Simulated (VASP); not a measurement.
# MnNi3 (Pm-3m) in VASP: single point with r2SCAN

Aim: the single point of MnNi3 with r2SCAN.

Program: VASP 6.6.1. These are calculated values, not measurements. Logs are shortened: lines on timing, memory, paths and dates and some standing lists are left out, and cuts for length are marked.

## Step 1: The structure

It takes space group Pm-3m (No. 221, cubic). The conventional cell has a = 3.588 Å, b = 3.588 Å, c = 3.588 Å, α = 90.00°, β = 90.00°, γ = 90.00°. Ni (site symmetry 4/mmm) has 8 Ni at 2.54 Å and 4 Mn at 2.54 Å as nearest neighbours. Mn (site symmetry m-3m) is surrounded by 12 Ni at 2.54 Å.

## Step 2: Single point, r2SCAN

POSCAR

```
MnNi3
1.0
    3.5876550000      0.0000000000      0.0000000000
    0.0000000000      3.5876550000      0.0000000000
    0.0000000000      0.0000000000      3.5876550000
Ni Mn
3 1
Direct
    0.0000000000      0.5000000000      0.5000000000
    0.5000000000      0.0000000000      0.5000000000
    0.5000000000      0.5000000000      0.0000000000
    0.0000000000      0.0000000000      0.0000000000
```

INCAR.step1

```
PREC     = Accurate       # precision mode
ENCUT    = 520            # plane-wave cutoff, eV
ISMEAR   = 0              # smearing method
SIGMA    = 0.0588         # smearing width, eV
LREAL    = F              # projectors in reciprocal space
LASPH    = T              # aspherical terms in the spheres
NELM     = 100            # most SCF steps
NBANDS   = 30             # bands
GGA      = PE             # functional
ALGO     = Normal         # electronic algorithm
EDIFF    = 1E-4           # SCF threshold, eV
LWAVE    = T              # write WAVECAR
LCHARG   = F              # write CHGCAR
```

INCAR.step2

```
PREC     = Accurate       # precision mode
ENCUT    = 520            # plane-wave cutoff, eV
EDIFF    = 1E-6           # SCF threshold, eV
ISMEAR   = 0              # smearing method
SIGMA    = 0.0588         # smearing width, eV
LREAL    = F              # projectors in reciprocal space
LASPH    = T              # aspherical terms in the spheres
NELM     = 100            # most SCF steps
ALGO     = Normal         # electronic algorithm
ISIF     = 2              # what is computed and relaxed
LWAVE    = F              # write WAVECAR
LCHARG   = F              # write CHGCAR
METAGGA  = R2SCAN         # meta-GGA
LMIXTAU  = T            
NBANDS   = 30             # bands
ISTART   = 1
```

KPOINTS

```
regular mesh
0
Gamma
  9 9 9
```

Potentials or basis: VASP PAW PBE potentials, release 64 (Ni, Mn_pv).

On the command line:

```console
cat potpaw_PBE.64/Ni/POTCAR potpaw_PBE.64/Mn_pv/POTCAR > POTCAR
cp INCAR.step1 INCAR
mpirun -np 1 vasp_std > vasp.out
cp INCAR.step2 INCAR
mpirun -np 1 vasp_std > vasp.out
```

OUTCAR:

```text
PREC = Accurate
   ENCUT = 520
   EDIFF = 1E-6
   ISMEAR = 0
   LREAL = F
   LASPH = T
   NELM = 100
   ISIF = 2
   METAGGA = R2SCAN
   ISTART = 1

 ion  position               nearest neighbor table
   1  0.000  0.500  0.500-   2 2.54   3 2.54   4 2.54   3 2.54   4 2.54   2 2.54   4 2.54   4 2.54
                             2 2.54   3 2.54   3 2.54   2 2.54
   2  0.500  0.000  0.500-   1 2.54   3 2.54   4 2.54   3 2.54   4 2.54   1 2.54   3 2.54   3 2.54
                             1 2.54   4 2.54   4 2.54   1 2.54
   3  0.500  0.500  0.000-   1 2.54   2 2.54   4 2.54   1 2.54   2 2.54   2 2.54   4 2.54   2 2.54
                             1 2.54   4 2.54   1 2.54   4 2.54
   4  0.000  0.000  0.000-   1 2.54   2 2.54   3 2.54   1 2.54   2 2.54   1 2.54   3 2.54   1 2.54
                             2 2.54   3 2.54   2 2.54   3 2.54

  LATTYP: Found a simple cubic cell.
 ALAT       =     3.5876550000

  Lattice vectors:

 A1 = (   3.5876550000,   0.0000000000,   0.0000000000)
 A2 = (   0.0000000000,   3.5876550000,   0.0000000000)
 A3 = (   0.0000000000,   0.0000000000,   3.5876550000)

Analysis of symmetry for initial positions (statically):
=====================================================================
 Subroutine PRICEL returns:
 Original cell was already a primitive cell.

 Routine SETGRP: Setting up the symmetry group for a
 simple cubic supercell.

 Subroutine GETGRP returns: Found 48 space group operations
 (whereof 48 operations were pure point group operations)
 out of a pool of 48 trial point group operations.

The static configuration has the point symmetry O_h .

Analysis of symmetry for dynamics (positions and initial velocities):
=====================================================================
 Subroutine PRICEL returns:
 Original cell was already a primitive cell.

 Routine SETGRP: Setting up the symmetry group for a
 simple cubic supercell.

 Subroutine GETGRP returns: Found 48 space group operations
 (whereof 48 operations were pure point group operations)
 out of a pool of 48 trial point group operations.

The dynamic configuration has the point symmetry O_h .

 Subroutine INISYM returns: Found 48 space group operations
 (whereof 48 operations are pure point group operations),
 and found     1 'primitive' translations

----------------------------------------------------------------------------------------

                                     Primitive cell
[... 90 lines left out ...]
   LNONCOLLINEAR =      F non collinear calculations
   LSORBIT =      F    spin-orbit coupling
   LASPH  =      T    aspherical Exc in radial PAW
   ENCUT  =  520.0 eV  38.22 Ry    6.18 a.u.   6.67  6.67  6.67*2*pi/ulx,y,z
   NELM   =    100;   NELMIN=  2; NELMDL=  0     # of ELM steps
   EDIFF  = 0.1E-05   stopping-criterion for ELM
   LREAL  =      F    real-space projection
   EDIFFG = 0.1E-04   stopping-criterion for IOM
   NSW    =      0    number of steps for IOM
   IBRION =     -1    ionic relax: 0-MD 1-quasi-New 2-CG
   NFREE  =      0    steps in history (QN), initial steepest desc. (CG)
   ISIF   =      2    stress and relaxation
   ISYM   =      2    0-nonsym 1-usesym 2-fastsym
   POTIM  = 0.5000    time-step for ionic-motion
   TEBEG  =    0.0;   TEEND  =   0.0 temperature during run
   PSTRESS=    0.0 pullay stress
   NELECT =      43.0000    total number of electrons
   NUPDOWN=      -1.0000    fix difference up-down
   EMIN   =  10.00;   EMAX   =-10.00  energy-range for DOS
   EFERMI =   0.00;   METHOD = LEGACY
   ISMEAR =     0;   SIGMA  =   0.06  broadening in eV -4-tet -1-fermi 0-gaus
   EFERMI_NEDOS =   21; number of points for ismear=-14 and -15
   IALGO  =     38    algorithm
   IMIX   =      4    mixing-type and parameters
     AMIX     =   0.40;   BMIX     =  1.00
     AMIX_MAG =   1.60;   BMIX_MAG =  1.00
  volume/ion in A,a.u.               =      11.54        77.91
  Fermi-wavevector in a.u.,A,eV,Ry     =   1.598651  3.021012 34.772202  2.555685
  Thomas-Fermi vector in A             =   2.696067
   LORBIT       =      0    0 simple, 1 ext, 2 COOP (PROOUT), +10 PAW based schemes
   METAGGA = R2SCAN    functional components
   LHFCALC =     F    Hartree Fock is set to
   AEXX    =    0.0000 exact exchange contribution
   IVDW    =     0    specifies the selected vdW correction
   LEPSILON=     F    determine dielectric tensor
   LRPA    =     F    only Hartree local field effects (RPA)
 non-spin polarized calculation
 Gauss-broadening in eV      SIGMA  =   0.06
  energy-cutoff  :      520.00
  volume of cell :       46.18
 maximum number of plane-waves:      1267
 NGX is ok and might be reduce to    28
   NGX = 13   NGY = 13   NGZ = 13

 number of electron      43.0000046 magnetization

 Free energy of the ion-electron system (eV)
  ---------------------------------------------------
  ext. energy  EPLUGINS =         0.00000000
  ---------------------------------------------------
  free energy    TOTEN  =       -49.02324546 eV

  energy without entropy =      -49.00237324  energy(sigma->0) =      -49.01280935

 E-fermi :   8.7260     XC(G=0): -14.2201

 val. band max:        8.7256810314   @ k =   0.4444   0.2222   0.1111
 cond. band min:       8.7271280732   @ k =   0.3333   0.3333   0.1111
 fundamental gap:      0.0014470417
 Fermi energy:         8.7260301830

 k-point     1 :       0.0000    0.0000    0.0000
  band No.  band energies     occupation
      1     -41.1063      2.00000
      2     -41.1063      2.00000
      3     -41.1063      2.00000
      4      -0.2448      2.00000
      5       4.1954      2.00000
      6       4.1954      2.00000
[... 781 lines left out ...]
     29      17.9540      0.00000
     30      20.4774      0.00000

 [... further k-points ...]
[... 5 lines left out ...]
  --------------------------------------------------------------------------------------
  -------------------------------------------------------------------------------------
  Total       -5.7542114     -5.7542114     -5.7542114     -0.0000000     -0.0000000     -0.0000000
  in kB     -199.6477287   -199.6477287   -199.6477287     -0.0000000     -0.0000000     -0.0000000
  external PRESSURE =    -199.6477287 kB  Pullay stress =       0.0000000 kB

 VOLUME and BASIS-vectors are now :
 -----------------------------------------------------------------------------
  energy-cutoff  :      520.00
  volume of cell :       46.18
      direct lattice vectors                 reciprocal lattice vectors
     3.587655000  0.000000000  0.000000000     0.278733602  0.000000000  0.000000000
     0.000000000  3.587655000  0.000000000     0.000000000  0.278733602  0.000000000
     0.000000000  0.000000000  3.587655000     0.000000000  0.000000000  0.278733602

 POSITION                                       TOTAL-FORCE (eV/Angst)
 -----------------------------------------------------------------------------------
      0.00000      1.79383      1.79383         0.000000      0.000000      0.000000
      1.79383      0.00000      1.79383         0.000000      0.000000      0.000000
      1.79383      1.79383      0.00000         0.000000      0.000000      0.000000
      0.00000      0.00000      0.00000         0.000000      0.000000      0.000000
 -----------------------------------------------------------------------------------
    total drift:                                0.000000      0.000000      0.000000

  FREE ENERGIE OF THE ION-ELECTRON SYSTEM (eV)
  ---------------------------------------------------
  free  energy   TOTEN  =       -49.0232454590 eV

  energy  without entropy=      -49.0023732381  energy(sigma->0) =      -49.01280935
```

OUTCAR.step1:

```text
PREC = Accurate
   ENCUT = 520
   ISMEAR = 0
   LREAL = F
[... 1026 lines left out ...]
      0.00000      1.79383      1.79383         0.000000      0.000000      0.000000
      1.79383      0.00000      1.79383         0.000000      0.000000      0.000000
      1.79383      1.79383      0.00000         0.000000      0.000000      0.000000
      0.00000      0.00000      0.00000         0.000000      0.000000      0.000000
 -----------------------------------------------------------------------------------
    total drift:                                0.000000      0.000000      0.000000

  FREE ENERGIE OF THE ION-ELECTRON SYSTEM (eV)
  ---------------------------------------------------
  free  energy   TOTEN  =       -24.6866596745 eV

  energy  without entropy=      -24.6657712218  energy(sigma->0) =      -24.67621545
```

OSZICAR.step1:

```text
N       E                     dE             d eps       ncg     rms          rms(c)
DAV:   1     0.324117792321E+03    0.32412E+03   -0.20975E+04  2188   0.198E+03
DAV:   2    -0.103911890941E+02   -0.33451E+03   -0.32191E+03  2100   0.410E+02
DAV:   3    -0.294207473652E+02   -0.19030E+02   -0.18170E+02  2282   0.124E+02
DAV:   4    -0.297342658348E+02   -0.31352E+00   -0.31297E+00  2322   0.161E+01
DAV:   5    -0.297471997734E+02   -0.12934E-01   -0.12934E-01  2898   0.283E+00    0.204E+01
DAV:   6    -0.275187295895E+02    0.22285E+01   -0.45950E+01  2196   0.782E+01    0.248E+01
DAV:   7    -0.330685856546E+02   -0.55499E+01   -0.48781E+01  2580   0.104E+02    0.343E+01
DAV:   8    -0.248308943411E+02    0.82377E+01   -0.19394E+01  2428   0.465E+01    0.565E+00
DAV:   9    -0.247080200157E+02    0.12287E+00   -0.77277E-01  2756   0.784E+00    0.182E+00
DAV:  10    -0.246906329809E+02    0.17387E-01   -0.69402E-02  2252   0.329E+00    0.726E-01
DAV:  11    -0.246870895940E+02    0.35434E-02   -0.87545E-03  2264   0.992E-01    0.364E-01
DAV:  12    -0.246866725022E+02    0.41709E-03   -0.22225E-03  2532   0.540E-01    0.131E-01
DAV:  13    -0.246866596745E+02    0.12828E-04   -0.12378E-04  1442   0.135E-01
   1 F= -.24686660E+02 E0= -.24676215E+02  d E =-.208885E-01
```

Run time: 2.9 min. Hardware: 1 thread of Intel Xeon Platinum 8488C (Sapphire Rapids), shared host; peak memory 0.18 GiB.

Results:

| Property | Result |
| --- | --- |
| Free energy | -49.0232 eV |
| Pressure | -20.0 GPa |
| Band gap on the k mesh | none (metal or under the smearing width) |

Caveat: so large a pressure means that the cell lies far from this level's equilibrium, or that cutoff or potentials fall short; the potentials were made for another functional, which shifts forces and pressure; the run has no spin polarisation. Spin polarisation is off, so any magnetic state and its effect on volume and gap are missing.
